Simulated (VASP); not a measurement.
# TlS in VASP: notebook

Runs on TlS. Level: PBEsol. Tasks: single point.

All numbers are computed with VASP 6.6.1; they aren't measurements. Logs are shortened: lines on timing, memory, paths and dates and some standing lists are left out, and cuts for length are marked.

## Step 1: The cell of the first run

The structure is tetragonal, space group I4/mcm (No. 140). Conventional cell: a = 7.786 Å, b = 7.786 Å, c = 6.800 Å, α = 90.00°, β = 90.00°, γ = 90.00°. Within 3.5 Å of Tl (site symmetry -42m) lie 4 S at 2.60 Å and 2 Tl at 3.40 Å. Within 4.4 Å of Tl (site symmetry 422) lie 8 S at 3.33 Å and 6 Tl at 3.40 to 3.89 Å. Within 3.4 Å of S (site symmetry m2m) lie 6 Tl at 2.60 to 3.33 Å.

## Step 2: Single point, PBEsol

Contents of INCAR:

```
SYSTEM = TlS
PREC = Accurate
ENCUT = 520
EDIFF = 1E-7
ISMEAR = 0
SIGMA = 0.1
LREAL = Auto
LASPH = .True.
NELM = 60
ALGO = Normal
ISIF = 2
LWAVE = .False.
LCHARG = .False.
GGA = PS
ISYM = 0
NBANDS = 90
```

Contents of KPOINTS:

```
Automatic mesh
0
Gamma
  2 2 2
  0.5 0.5 0.5
```

Contents of POSCAR:

```
TlS
1.0
    0.0000000000      0.0000000000      6.8000000000
    7.7860000000      0.0000000000      0.0000000000
    0.0000000000      7.7860000000      0.0000000000
Tl S
8 8
Direct
    0.2500000000      0.0000000000      0.5000000000
    0.7500000000      0.5000000000      0.0000000000
    0.2500000000      0.5000000000      0.0000000000
    0.7500000000      0.0000000000      0.5000000000
    0.2500000000      0.0000000000      0.0000000000
    0.7500000000      0.5000000000      0.5000000000
    0.7500000000      0.0000000000      0.0000000000
    0.2500000000      0.5000000000      0.5000000000
    0.0000000000      0.1790000000      0.6790000000
    0.5000000000      0.6790000000      0.1790000000
    0.0000000000      0.3210000000      0.1790000000
    0.5000000000      0.8210000000      0.6790000000
    0.5000000000      0.3210000000      0.8210000000
    0.0000000000      0.8210000000      0.3210000000
    0.5000000000      0.1790000000      0.3210000000
    0.0000000000      0.6790000000      0.8210000000
```

Potentials or basis: VASP PAW PBE potentials, release 64 (Tl_d, S).

Started as:

```sh
cat potpaw_PBE.64/Tl_d/POTCAR potpaw_PBE.64/S/POTCAR > POTCAR
mpirun -np 1 vasp_std > vasp.out
```

OUTCAR:

```text
SYSTEM = TlS
   PREC = Accurate
   ENCUT = 520
   EDIFF = 1E-7
   ISMEAR = 0
   LREAL = Auto
   LASPH = .True.
   NELM = 60
   ISIF = 2
   GGA = PS
   ISYM = 0

 ion  position               nearest neighbor table
   1  0.250  0.000  0.500-   9 2.60  12 2.60  14 2.60  15 2.60   4 3.40   4 3.40   8 3.89   5 3.89
                             8 3.89   5 3.89
   2  0.750  0.500  0.000-  10 2.60  11 2.60  13 2.60  16 2.60   3 3.40   3 3.40   7 3.89   6 3.89
                             7 3.89   6 3.89
   3  0.250  0.500  0.000-  10 2.60  11 2.60  13 2.60  16 2.60   2 3.40   2 3.40   8 3.89   8 3.89
                             5 3.89   5 3.89
   4  0.750  0.000  0.500-   9 2.60  12 2.60  14 2.60  15 2.60   1 3.40   1 3.40   7 3.89   7 3.89
                             6 3.89   6 3.89
   5  0.250  0.000  0.000-   9 3.33  10 3.33  11 3.33  12 3.33  13 3.33  14 3.33  15 3.33  16 3.33
                             7 3.40   7 3.40   1 3.89   1 3.89   3 3.89   3 3.89
   6  0.750  0.500  0.500-   9 3.33  10 3.33  11 3.33  12 3.33  13 3.33  14 3.33  15 3.33  16 3.33
                             8 3.40   8 3.40   2 3.89   2 3.89   4 3.89   4 3.89
   7  0.750  0.000  0.000-   9 3.33  10 3.33  11 3.33  12 3.33  13 3.33  14 3.33  15 3.33  16 3.33
                             5 3.40   5 3.40   2 3.89   4 3.89   2 3.89   4 3.89
   8  0.250  0.500  0.500-   9 3.33  10 3.33  11 3.33  12 3.33  13 3.33  14 3.33  15 3.33  16 3.33
                             6 3.40   6 3.40   1 3.89   3 3.89   1 3.89   3 3.89
   9  0.000  0.179  0.679-   1 2.60   4 2.60   5 3.33   6 3.33   7 3.33   8 3.33
  10  0.500  0.679  0.179-   2 2.60   3 2.60   5 3.33   6 3.33   7 3.33   8 3.33
  11  0.000  0.321  0.179-   2 2.60   3 2.60   5 3.33   6 3.33   7 3.33   8 3.33
  12  0.500  0.821  0.679-   1 2.60   4 2.60   5 3.33   6 3.33   7 3.33   8 3.33
  13  0.500  0.321  0.821-   2 2.60   3 2.60   5 3.33   6 3.33   7 3.33   8 3.33
  14  0.000  0.821  0.321-   1 2.60   4 2.60   5 3.33   6 3.33   7 3.33   8 3.33
  15  0.500  0.179  0.321-   1 2.60   4 2.60   5 3.33   6 3.33   7 3.33   8 3.33
  16  0.000  0.679  0.821-   2 2.60   3 2.60   5 3.33   6 3.33   7 3.33   8 3.33

IMPORTANT INFORMATION: All symmetrisations will be switched off!
NOSYMM: (Re-)initialisation of all symmetry stuff for point group C_1.

----------------------------------------------------------------------------------------

                                     Primitive cell

  volume of cell :     412.2282

  direct lattice vectors                    reciprocal lattice vectors
     0.000000000  0.000000000  6.800000000     0.000000000  0.000000000  0.147058824
     7.786000000  0.000000000  0.000000000     0.128435654  0.000000000  0.000000000
     0.000000000  7.786000000  0.000000000     0.000000000  0.128435654  0.000000000

  length of vectors
     6.800000000  7.786000000  7.786000000     0.147058824  0.128435654  0.128435654

  position of ions in fractional coordinates (direct lattice)
     0.250000000  0.000000000  0.500000000
     0.750000000  0.500000000  0.000000000
     0.250000000  0.500000000  0.000000000
     0.750000000  0.000000000  0.500000000
     0.250000000  0.000000000  0.000000000
     0.750000000  0.500000000  0.500000000
[... 98 lines left out ...]
   IMIX   =      4    mixing-type and parameters
     AMIX     =   0.40;   BMIX     =  1.00
     AMIX_MAG =   1.60;   BMIX_MAG =  1.00
  volume/ion in A,a.u.               =      25.76       173.87
  Fermi-wavevector in a.u.,A,eV,Ry     =   1.173933  2.218412 18.750456  1.378120
  Thomas-Fermi vector in A             =   2.310339
   LORBIT       =      0    0 simple, 1 ext, 2 COOP (PROOUT), +10 PAW based schemes
   GGA     = PS    functional components
   LHFCALC =     F    Hartree Fock is set to
   AEXX    =    0.0000 exact exchange contribution
   IVDW    =     0    specifies the selected vdW correction
   LEPSILON=     F    determine dielectric tensor
   LRPA    =     F    only Hartree local field effects (RPA)
 non-spin polarized calculation
 Gauss-broadening in eV      SIGMA  =   0.10
  energy-cutoff  :      520.00
  volume of cell :      412.23
 maximum number of plane-waves:     11112
 NGX is ok and might be reduce to    50
   NGX = 25   NGY = 29   NGZ = 29

 number of electron     151.9999977 magnetization

 Free energy of the ion-electron system (eV)
  ---------------------------------------------------
  ext. energy  EPLUGINS =         0.00000000
  ---------------------------------------------------
  free energy    TOTEN  =       -59.48262434 eV

  energy without entropy =      -59.48262434  energy(sigma->0) =      -59.48262434

 E-fermi :   4.6571     XC(G=0):  -9.8012

 val. band max:        4.1372906068   @ k =   0.2500   0.2500  -0.2500
 cond. band min:       5.4279323535   @ k =   0.2500  -0.2500  -0.2500
 fundamental gap:      1.2906417468
 Fermi energy:         4.6570869352

 k-point     1 :       0.2500    0.2500    0.2500
  band No.  band energies     occupation
      1      -8.4232      2.00000
      2      -8.2322      2.00000
      3      -8.2012      2.00000
      4      -8.1488      2.00000
      5      -8.1409      2.00000
      6      -8.0929      2.00000
[... 353 lines left out ...]
     87       8.6930      0.00000
     88       8.7147      0.00000
 [bands above 88 left out]

------------------------ aborting loop because EDIFF is reached ----------------------------------------

  FORCE on cell =-STRESS in cart. coord.  units (eV):
  Direction    XX          YY          ZZ          XY          YZ          ZX
  --------------------------------------------------------------------------------------
  -------------------------------------------------------------------------------------
  Total       -4.2979218     -4.2979192     -3.8819227      0.0000019      0.0000036     -0.0000042
  in kB      -16.7044193    -16.7044090    -15.0875859      0.0000075      0.0000139     -0.0000163
  external PRESSURE =     -16.1654714 kB  Pullay stress =       0.0000000 kB

 VOLUME and BASIS-vectors are now :
 -----------------------------------------------------------------------------
  energy-cutoff  :      520.00
  volume of cell :      412.23
      direct lattice vectors                 reciprocal lattice vectors
     0.000000000  0.000000000  6.800000000     0.000000000  0.000000000  0.147058824
     7.786000000  0.000000000  0.000000000     0.128435654  0.000000000  0.000000000
     0.000000000  7.786000000  0.000000000     0.000000000  0.128435654  0.000000000

 POSITION                                       TOTAL-FORCE (eV/Angst)
 -----------------------------------------------------------------------------------
      0.00000      3.89300      1.70000        -0.000001     -0.000001     -0.000001
      3.89300      0.00000      5.10000         0.000001      0.000001     -0.000001
      3.89300      0.00000      1.70000         0.000001      0.000001      0.000001
      0.00000      3.89300      5.10000        -0.000001     -0.000001      0.000001
      0.00000      0.00000      1.70000         0.000002     -0.000002      0.000000
      3.89300      3.89300      5.10000        -0.000003      0.000001     -0.000000
[... 8 lines left out ...]
      1.39369      2.49931      3.40000        -0.229480      0.229477     -0.000001
      5.28669      6.39231      0.00000        -0.229480      0.229483     -0.000000
 -----------------------------------------------------------------------------------
    total drift:                                0.000002     -0.000001      0.000001

  FREE ENERGIE OF THE ION-ELECTRON SYSTEM (eV)
  ---------------------------------------------------
  free  energy   TOTEN  =       -59.4826243394 eV

  energy  without entropy=      -59.4826243394  energy(sigma->0) =      -59.48262434
```

OSZICAR:

```text
N       E                     dE             d eps       ncg     rms          rms(c)
DAV:   1     0.931423145685E+03    0.93142E+03   -0.76146E+04   728   0.155E+03
DAV:   2     0.138850235543E+01   -0.93003E+03   -0.90383E+03   802   0.335E+02
DAV:   3    -0.606498793770E+02   -0.62038E+02   -0.61156E+02   832   0.674E+01
DAV:   4    -0.621482930620E+02   -0.14984E+01   -0.14892E+01   808   0.107E+01
DAV:   5    -0.621844163107E+02   -0.36123E-01   -0.36081E-01   816   0.161E+00    0.211E+01
DAV:   6    -0.595672279562E+02    0.26172E+01   -0.57750E+00   832   0.970E+00    0.156E+01
DAV:   7    -0.595350095683E+02    0.32218E-01   -0.24317E+00   832   0.436E+00    0.428E+00
DAV:   8    -0.594823257166E+02    0.52684E-01   -0.41054E-01   800   0.264E+00    0.134E+00
DAV:   9    -0.594831655418E+02   -0.83983E-03   -0.43544E-02   800   0.627E-01    0.233E-01
DAV:  10    -0.594824992789E+02    0.66626E-03   -0.46636E-03   768   0.291E-01    0.117E-01
DAV:  11    -0.594826273428E+02   -0.12806E-03   -0.89129E-04   800   0.902E-02    0.288E-02
DAV:  12    -0.594826248096E+02    0.25332E-05   -0.24903E-05   808   0.182E-02    0.210E-02
DAV:  13    -0.594826249435E+02   -0.13387E-06   -0.11026E-05   800   0.150E-02    0.361E-03
DAV:  14    -0.594826242988E+02    0.64474E-06   -0.25082E-06   736   0.502E-03    0.179E-03
DAV:  15    -0.594826243394E+02   -0.40622E-07   -0.29297E-07   640   0.175E-03
   1 F= -.59482624E+02 E0= -.59482624E+02  d E =-.104060E-12
```

Wall time 93 s (1 thread of Intel Xeon 6975P-C (Granite Rapids), shared host); peak memory 0.45 GiB.

What came out:

```
Free energy            : -59.4826 eV
Pressure               : -1.6 GPa
Largest force          : 0.325 eV/Å
Band gap on the k mesh : 1.29 eV
```

Forces on the atoms (eV/Å):
```
Tl   0.000  0.000  0.000
Tl   0.000  0.000  0.000
Tl   0.000  0.000  0.000
Tl   0.000  0.000  0.000
Tl   0.000  0.000  0.000
Tl   0.000  0.000  0.000
Tl   0.000  0.000  0.000
Tl   0.000  0.000  0.000
S   -0.229 -0.229  0.000
S   -0.229 -0.229  0.000
S    0.229 -0.229  0.000
S    0.229 -0.229  0.000
S    0.229  0.229  0.000
S    0.229  0.229  0.000
S   -0.229  0.229  0.000
S   -0.229  0.229  0.000
```

Stress tensor (GPa, compression positive):
```
-1.67  0.00  0.00
 0.00 -1.67  0.00
 0.00  0.00 -1.51
```

Levels at points of the mesh, in eV from the valence-band top:
| k point | band 74 | band 75 | band 76 | band 77 | band 78 | band 79 |
| --- | --- | --- | --- | --- | --- | --- |
| (0.25, 0.25, 0.25) | -0.56 | -0.53 | 0.00 | 1.29 | 1.46 | 1.90 |

Caveat: the PAW data sets were made with another functional, which shifts forces and pressure a little; spin-orbit coupling is left out, which moves the levels of the heavy elements; a shifted mesh leaves out Γ, where band edges can lie.

(Continued in part 2 of 2.)
